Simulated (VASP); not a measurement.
# Rb3Hg (Pm-3m) in VASP: further runs

Runs on Rb3Hg. Level: PBEsol. Tasks: single point.

All numbers are computed with VASP 6.6.1; they aren't measurements. Logs are shortened: lines on timing, memory, paths and dates and some standing lists are left out, and cuts for length are marked.

### Step 1. The cell of the first run

Symmetry: Pm-3m, No. 221, cubic system. Conventional cell: a = 6.112 Å, b = 6.112 Å, c = 6.112 Å, α = 90.00°, β = 90.00°, γ = 90.00°. Rb (site symmetry 4/mmm) has 8 Rb at 4.32 Å and 4 Hg at 4.32 Å within 5.7 Å. Hg (site symmetry m-3m) has 12 Rb at 4.32 Å within 5.7 Å.

### Step 2. Single point, PBEsol

Input file INCAR:

```
SYSTEM = Rb3Hg
  PREC = Accurate
  ENCUT = 500
  EDIFF = 1E-6
  ISMEAR = 1
  SIGMA = 0.1
  LREAL = .False.
  LASPH = .True.
  NELM = 120
  ALGO = Normal
  ISIF = 2
  LWAVE = .False.
  LCHARG = .True.
  GGA = PS
  LELF = .True.
  LVHAR = .True.
  NBANDS = 28
  GGA_COMPAT = .False.
```

Input file KPOINTS:

```
regular mesh
0
Gamma
  4 4 4
  0 0 0
```

Input file POSCAR:

```
Rb3Hg
1.0
    6.1117640742      0.0000000000      0.0000000000
    0.0000000000      6.1117640742      0.0000000000
    0.0000000000      0.0000000000      6.1117640742
Rb Hg
3 1
Direct
    0.0000000000      0.5000000000      0.5000000000
    0.5000000000      0.0000000000      0.5000000000
    0.5000000000      0.5000000000      0.0000000000
    0.0000000000      0.0000000000      0.0000000000
```

Potentials or basis: VASP PAW PBE potentials, release 64 (Rb_sv, Hg).

Started as:

```sh
> cat potpaw_PBE.64/Rb_sv/POTCAR potpaw_PBE.64/Hg/POTCAR > POTCAR
> mpirun -np 1 vasp_std > vasp.out
```

OUTCAR:

```text
SYSTEM = Rb3Hg
   PREC = Accurate
   ENCUT = 500
   EDIFF = 1E-6
   ISMEAR = 1
   LREAL = .False.
   LASPH = .True.
   NELM = 120
   ISIF = 2
   GGA = PS

 ion  position               nearest neighbor table
   1  0.000  0.500  0.500-   2 4.32   3 4.32   4 4.32   3 4.32   4 4.32   2 4.32   4 4.32   4 4.32
                             2 4.32   3 4.32   3 4.32   2 4.32
   2  0.500  0.000  0.500-   1 4.32   3 4.32   4 4.32   3 4.32   4 4.32   1 4.32   3 4.32   3 4.32
                             1 4.32   4 4.32   4 4.32   1 4.32
   3  0.500  0.500  0.000-   1 4.32   2 4.32   4 4.32   1 4.32   2 4.32   2 4.32   4 4.32   2 4.32
                             1 4.32   4 4.32   1 4.32   4 4.32
   4  0.000  0.000  0.000-   1 4.32   2 4.32   3 4.32   1 4.32   2 4.32   1 4.32   3 4.32   1 4.32
                             2 4.32   3 4.32   2 4.32   3 4.32

  LATTYP: Found a simple cubic cell.
 ALAT       =     6.1117640742

  Lattice vectors:

 A1 = (   6.1117640742,   0.0000000000,   0.0000000000)
 A2 = (   0.0000000000,   6.1117640742,   0.0000000000)
 A3 = (   0.0000000000,   0.0000000000,   6.1117640742)

Analysis of symmetry for initial positions (statically):
=====================================================================
 Subroutine PRICEL returns:
 Original cell was already a primitive cell.

 Routine SETGRP: Setting up the symmetry group for a
 simple cubic supercell.

 Subroutine GETGRP returns: Found 48 space group operations
 (whereof 48 operations were pure point group operations)
 out of a pool of 48 trial point group operations.

The static configuration has the point symmetry O_h .

Analysis of symmetry for dynamics (positions and initial velocities):
=====================================================================
 Subroutine PRICEL returns:
 Original cell was already a primitive cell.

 Routine SETGRP: Setting up the symmetry group for a
 simple cubic supercell.

 Subroutine GETGRP returns: Found 48 space group operations
 (whereof 48 operations were pure point group operations)
 out of a pool of 48 trial point group operations.

The dynamic configuration has the point symmetry O_h .

 Subroutine INISYM returns: Found 48 space group operations
 (whereof 48 operations are pure point group operations),
 and found     1 'primitive' translations

----------------------------------------------------------------------------------------

                                     Primitive cell

  volume of cell :     228.2968

  direct lattice vectors                    reciprocal lattice vectors
     6.111764074  0.000000000  0.000000000     0.163618881  0.000000000  0.000000000
     0.000000000  6.111764074  0.000000000     0.000000000  0.163618881  0.000000000
     0.000000000  0.000000000  6.111764074     0.000000000  0.000000000  0.163618881

  length of vectors
     6.111764074  6.111764074  6.111764074     0.163618881  0.163618881  0.163618881

  position of ions in fractional coordinates (direct lattice)
     0.000000000  0.500000000  0.500000000
     0.500000000  0.000000000  0.500000000
     0.500000000  0.500000000  0.000000000
     0.000000000  0.000000000  0.000000000

  ion indices of the primitive-cell ions
   primitive index   ion index
                 1           1
                 2           2
                 3           3
                 4           4

----------------------------------------------------------------------------------------

 KPOINTS: regular mesh

Automatic generation of k-mesh.
 Grid dimensions read from file:
 generate k-points for:    4    4    4

 Generating k-lattice:

  Cartesian coordinates                     Fractional coordinates (reciprocal lattice)
     0.040904720  0.000000000  0.000000000     0.250000000  0.000000000  0.000000000
     0.000000000  0.040904720  0.000000000     0.000000000  0.250000000  0.000000000
     0.000000000  0.000000000  0.040904720     0.000000000  0.000000000  0.250000000

  Length of vectors
     0.040904720  0.040904720  0.040904720

  Shift w.r.t. Gamma in fractional coordinates (k-lattice)
     0.000000000  0.000000000  0.000000000

 Subroutine IBZKPT returns following result:
 ===========================================

 Found     10 irreducible k-points:

 Following reciprocal coordinates:
            Coordinates               Weight
  0.000000  0.000000  0.000000      1.000000
  0.250000  0.000000  0.000000      6.000000
  0.500000  0.000000  0.000000      3.000000
  0.250000  0.250000  0.000000     12.000000
  0.500000  0.250000  0.000000     12.000000
  0.500000  0.500000  0.000000      3.000000
  0.250000  0.250000  0.250000      8.000000
  0.500000  0.250000  0.250000     12.000000
  0.500000  0.500000  0.250000      6.000000
  0.500000  0.500000  0.500000      1.000000
   k-points           NKPTS =     10   k-points in BZ     NKDIM =     10   number of bands    NBANDS=     28
   number of dos      NEDOS =    301   number of ions     NIONS =      4
   total plane-waves  NPLWV = 110592
   dimension x,y,z NGX =    48 NGY =   48 NGZ =   48
   dimension x,y,z NGXF=    96 NGYF=   96 NGZF=   96
   ions per type =               3   1
   NGX,Y,Z   is equivalent  to a cutoff of  13.06, 13.06, 13.06 a.u.
   NGXF,Y,Z  is equivalent  to a cutoff of  26.11, 26.11, 26.11 a.u.
 SYSTEM =  Rb3Hg
   PREC   = accura    normal or accurate (medium, high low for compatibility)
   ISTART =      0    job   : 0-new  1-cont  2-samecut
   ICHARG =      2    charge: 1-file 2-atom 10-const
   ISPIN  =      1    spin polarized calculation?
   LNONCOLLINEAR =      F non collinear calculations
   LSORBIT =      F    spin-orbit coupling
   LASPH  =      T    aspherical Exc in radial PAW
   ENCUT  =  500.0 eV  36.75 Ry    6.06 a.u.  11.14 11.14 11.14*2*pi/ulx,y,z
   NELM   =    120;   NELMIN=  2; NELMDL= -5     # of ELM steps
   EDIFF  = 0.1E-05   stopping-criterion for ELM
   LREAL  =      F    real-space projection
   EDIFFG = 0.1E-04   stopping-criterion for IOM
   NSW    =      0    number of steps for IOM
   IBRION =     -1    ionic relax: 0-MD 1-quasi-New 2-CG
   NFREE  =      0    steps in history (QN), initial steepest desc. (CG)
   ISIF   =      2    stress and relaxation
   ISYM   =      2    0-nonsym 1-usesym 2-fastsym
   POTIM  = 0.5000    time-step for ionic-motion
   TEBEG  =    0.0;   TEEND  =   0.0 temperature during run
   PSTRESS=    0.0 pullay stress
   NELECT =      39.0000    total number of electrons
   NUPDOWN=      -1.0000    fix difference up-down
   EMIN   =  10.00;   EMAX   =-10.00  energy-range for DOS
   EFERMI =   0.00;   METHOD = LEGACY
   ISMEAR =     1;   SIGMA  =   0.10  broadening in eV -4-tet -1-fermi 0-gaus
   EFERMI_NEDOS =   21; number of points for ismear=-14 and -15
   IALGO  =     38    algorithm
   IMIX   =      4    mixing-type and parameters
     AMIX     =   0.40;   BMIX     =  1.00
     AMIX_MAG =   1.60;   BMIX_MAG =  1.00
  volume/ion in A,a.u.               =      57.07       385.16
  Fermi-wavevector in a.u.,A,eV,Ry     =   0.908371  1.716572 11.226675  0.825137
  Thomas-Fermi vector in A             =   2.032289
   LORBIT       =      0    0 simple, 1 ext, 2 COOP (PROOUT), +10 PAW based schemes
   GGA     = PS    functional components
   LHFCALC =     F    Hartree Fock is set to
   AEXX    =    0.0000 exact exchange contribution
   IVDW    =     0    specifies the selected vdW correction
   LEPSILON=     F    determine dielectric tensor
   LRPA    =     F    only Hartree local field effects (RPA)
 non-spin polarized calculation
 Methfessel and Paxton  Order N= 1 SIGMA  =   0.10
  energy-cutoff  :      500.00
  volume of cell :      228.30
 maximum number of plane-waves:      5832
 NGX is ok and might be reduce to    48
   NGX = 23   NGY = 23   NGZ = 23

 number of electron      39.0000003 magnetization

 Free energy of the ion-electron system (eV)
  ---------------------------------------------------
  ext. energy  EPLUGINS =         0.00000000
  ---------------------------------------------------
  free energy    TOTEN  =        -3.63387639 eV

  energy without entropy =       -3.62512420  energy(sigma->0) =       -3.63095899

 E-fermi :   0.7451     XC(G=0):  -6.8281

 val. band max:        0.7224061770   @ k =   0.5000   0.2500   0.0000
 cond. band min:       0.7606072133   @ k =   0.2500   0.2500   0.0000
 fundamental gap:      0.0382010363
 Fermi energy:         0.7451065873

 k-point     1 :       0.0000    0.0000    0.0000
  band No.  band energies     occupation
      1     -27.9636      2.00000
      2     -27.9316      2.00000
      3     -27.9316      2.00000
      4     -12.2182      2.00000
      5     -12.2182      2.00000
      6     -12.2182      2.00000
[... 20 lines left out ...]
     27       3.0575      0.00000
     28       3.0923      0.00000

 k-point     2 :       0.2500    0.0000    0.0000
  band No.  band energies     occupation
      1     -27.9595      2.00000
      2     -27.9356      2.00000
      3     -27.9315      2.00000
      4     -12.1974      2.00000
      5     -12.1974      2.00000
      6     -12.1844      2.00000
[... 20 lines left out ...]
     27       3.2550      0.00000
     28       3.6383      0.00000

 k-point     3 :       0.5000    0.0000    0.0000
  band No.  band energies     occupation
      1     -27.9529      2.00000
      2     -27.9422      2.00000
      3     -27.9315      2.00000
      4     -12.1709      2.00000
      5     -12.1709      2.00000
      6     -12.1134      2.00000
[... 20 lines left out ...]
     27       3.4275      0.00000
     28       4.3979      0.00000

 k-point     4 :       0.2500    0.2500    0.0000
  band No.  band energies     occupation
      1     -27.9559      2.00000
      2     -27.9369      2.00000
      3     -27.9339      2.00000
      4     -12.2204      2.00000
      5     -12.1752      2.00000
      6     -12.1242      2.00000
[... 20 lines left out ...]
     27       3.5961      0.00000
     28       3.7761      0.00000

 k-point     5 :       0.5000    0.2500    0.0000
  band No.  band energies     occupation
      1     -27.9497      2.00000
      2     -27.9422      2.00000
      3     -27.9346      2.00000
      4     -12.2130      2.00000
      5     -12.1454      2.00000
      6     -12.1250      2.00000
[... 20 lines left out ...]
     27       3.8435      0.00000
     28       4.1364      0.00000

 k-point     6 :       0.5000    0.5000    0.0000
  band No.  band energies     occupation
      1     -27.9422      2.00000
      2     -27.9421      2.00000
      3     -27.9421      2.00000
      4     -12.2376      2.00000
      5     -12.1593      2.00000
      6     -12.1048      2.00000
[... 20 lines left out ...]
     27       3.8626      0.00000
     28       3.8662      0.00000

 k-point     7 :       0.2500    0.2500    0.2500
  band No.  band energies     occupation
      1     -27.9529      2.00000
      2     -27.9368      2.00000
      3     -27.9368      2.00000
      4     -12.2622      2.00000
      5     -12.1194      2.00000
      6     -12.1194      2.00000
[... 20 lines left out ...]
     27       3.7700      0.00000
     28       3.9024      0.00000

 k-point     8 :       0.5000    0.2500    0.2500
  band No.  band energies     occupation
      1     -27.9475      2.00000
      2     -27.9421      2.00000
      3     -27.9368      2.00000
      4     -12.2766      2.00000
      5     -12.1294      2.00000
      6     -12.1136      2.00000
[... 20 lines left out ...]
     27       4.0858      0.00000
     28       4.1048      0.00000

 k-point     9 :       0.5000    0.5000    0.2500
  band No.  band energies     occupation
      1     -27.9421      2.00000
      2     -27.9421      2.00000
      3     -27.9421      2.00000
      4     -12.3108      2.00000
      5     -12.1577      2.00000
      6     -12.1200      2.00000
[... 20 lines left out ...]
     27       4.4216      0.00000
     28       4.4216      0.00000

 k-point    10 :       0.5000    0.5000    0.5000
  band No.  band energies     occupation
      1     -27.9421      2.00000
      2     -27.9421      2.00000
      3     -27.9421      2.00000
      4     -12.3568      2.00000
      5     -12.1561      2.00000
      6     -12.1561      2.00000
[... 20 lines left out ...]
     27       4.7388      0.00000
     28       4.7388      0.00000

------------------------ aborting loop because EDIFF is reached ----------------------------------------

  FORCE on cell =-STRESS in cart. coord.  units (eV):
  Direction    XX          YY          ZZ          XY          YZ          ZX
  --------------------------------------------------------------------------------------
  -------------------------------------------------------------------------------------
  Total       -0.1333136     -0.1333136     -0.1333136     -0.0000000     -0.0000000      0.0000000
  in kB       -0.9355895     -0.9355895     -0.9355895     -0.0000000     -0.0000000      0.0000000
  external PRESSURE =      -0.9355895 kB  Pullay stress =       0.0000000 kB

 VOLUME and BASIS-vectors are now :
 -----------------------------------------------------------------------------
  energy-cutoff  :      500.00
  volume of cell :      228.30
      direct lattice vectors                 reciprocal lattice vectors
     6.111764074  0.000000000  0.000000000     0.163618881  0.000000000  0.000000000
     0.000000000  6.111764074  0.000000000     0.000000000  0.163618881  0.000000000
     0.000000000  0.000000000  6.111764074     0.000000000  0.000000000  0.163618881

 POSITION                                       TOTAL-FORCE (eV/Angst)
 -----------------------------------------------------------------------------------
      0.00000      3.05588      3.05588         0.000000      0.000000      0.000000
      3.05588      0.00000      3.05588         0.000000      0.000000      0.000000
      3.05588      3.05588      0.00000         0.000000      0.000000      0.000000
      0.00000      0.00000      0.00000         0.000000      0.000000      0.000000
 -----------------------------------------------------------------------------------
    total drift:                                0.000000     -0.000000     -0.000000

  FREE ENERGIE OF THE ION-ELECTRON SYSTEM (eV)
  ---------------------------------------------------
  free  energy   TOTEN  =        -3.6338763871 eV

  energy  without entropy=       -3.6251241999  energy(sigma->0) =       -3.63095899
```

It took 1.8 min on 1 thread of Intel Xeon 8481C, shared host; peak memory 0.33 GiB.

What came out:

- Free energy: -3.6339 eV
- Pressure: -0.1 GPa
- Band gap on the k mesh: zero (an odd number of electrons rules out a gap without spin polarisation)

Levels at points of the mesh, in eV from the Fermi level:
```tsv
k point	band 15	band 16	band 17	band 18	band 19	band 20	band 21	band 22	band 23	band 24
(0.00, 0.00, 0.00)	-6.85	-6.85	-6.85	-4.63	-0.95	1.31	1.31	1.31	1.41	1.41
(0.50, 0.00, 0.00)	-6.84	-6.84	-6.84	-4.31	-1.39	0.74	1.01	1.01	1.43	2.30
(0.50, 0.50, 0.00)	-6.84	-6.84	-6.83	-4.17	-0.51	-0.51	0.13	0.97	2.34	2.44
(0.50, 0.50, 0.50)	-6.85	-6.83	-6.83	-4.19	0.45	0.45	0.45	0.65	0.65	0.65
```

Caveat: the PAW data sets were made with another functional, which shifts forces and pressure a little; spin-orbit coupling is left out, which moves the levels of the heavy elements.

### Step 3. Single point, PBEsol

This run uses another cell than the first one, of 58.66 Å³/atom.

Input file INCAR:

```
SYSTEM = Rb3Hg
ALGO = Normal ; EDIFF = 1E-6
ENCUT = 500 ; GGA = PS
GGA_COMPAT = .FALSE. ; ISIF = 2
ISMEAR = 1 ; LASPH = .TRUE.
LCHARG = .TRUE. ; LELF = .TRUE.
LREAL = .FALSE. ; LVHAR = .TRUE.
LWAVE = .FALSE. ; NBANDS = 28
NELM = 120 ; PREC = Accurate
SIGMA = 0.1
```

Input file KPOINTS:

```
k-points
0
G
  4 4 4
  0 0 0
```

Input file POSCAR:

```
Rb3Hg
1.0
    6.1678384364      0.0000000000      0.0000000000
    0.0000000000      6.1678384364      0.0000000000
    0.0000000000      0.0000000000      6.1678384364
Rb Hg
3 1
Direct
    0.0000000000      0.5000000000      0.5000000000
    0.5000000000      0.0000000000      0.5000000000
    0.5000000000      0.5000000000      0.0000000000
    0.0000000000      0.0000000000      0.0000000000
```

Potentials or basis: VASP PAW PBE potentials, release 64 (Rb_sv, Hg).

Started as:

```sh
> cat potpaw_PBE.64/Rb_sv/POTCAR potpaw_PBE.64/Hg/POTCAR > POTCAR
> mpirun -np 1 vasp_std > vasp.out
```

Wall time 57 s (1 thread of AMD EPYC (Zen 3), shared host); peak memory 0.3 GiB.

Results (log left out):

| Item | Value |
| --- | --- |
| Free energy | -3.6287 eV |
| Pressure | -0.2 GPa |
| Band gap on the k mesh | zero (an odd number of electrons rules out a gap without spin polarisation) |

Levels at points of the mesh, in eV from the Fermi level:
```
           k point  band 16  band 17  band 18  band 19  band 20  band 21  band 22  band 23
(0.00, 0.00, 0.00)    -6.84    -6.84    -4.58    -0.95     1.29     1.29     1.29     1.40
(0.50, 0.00, 0.00)    -6.83    -6.83    -4.29    -1.38     0.76     1.01     1.01     1.34
(0.50, 0.50, 0.00)    -6.83    -6.82    -4.16    -0.50    -0.50     0.10     0.99     2.31
(0.50, 0.50, 0.50)    -6.82    -6.82    -4.16     0.44     0.44     0.44     0.64     0.64
```

Caveat: the PAW data sets were made with another functional, which shifts forces and pressure a little; spin-orbit coupling is left out, which moves the levels of the heavy elements.

The gap in the log of VASP goes by the Fermi energy; the results here count the filled bands.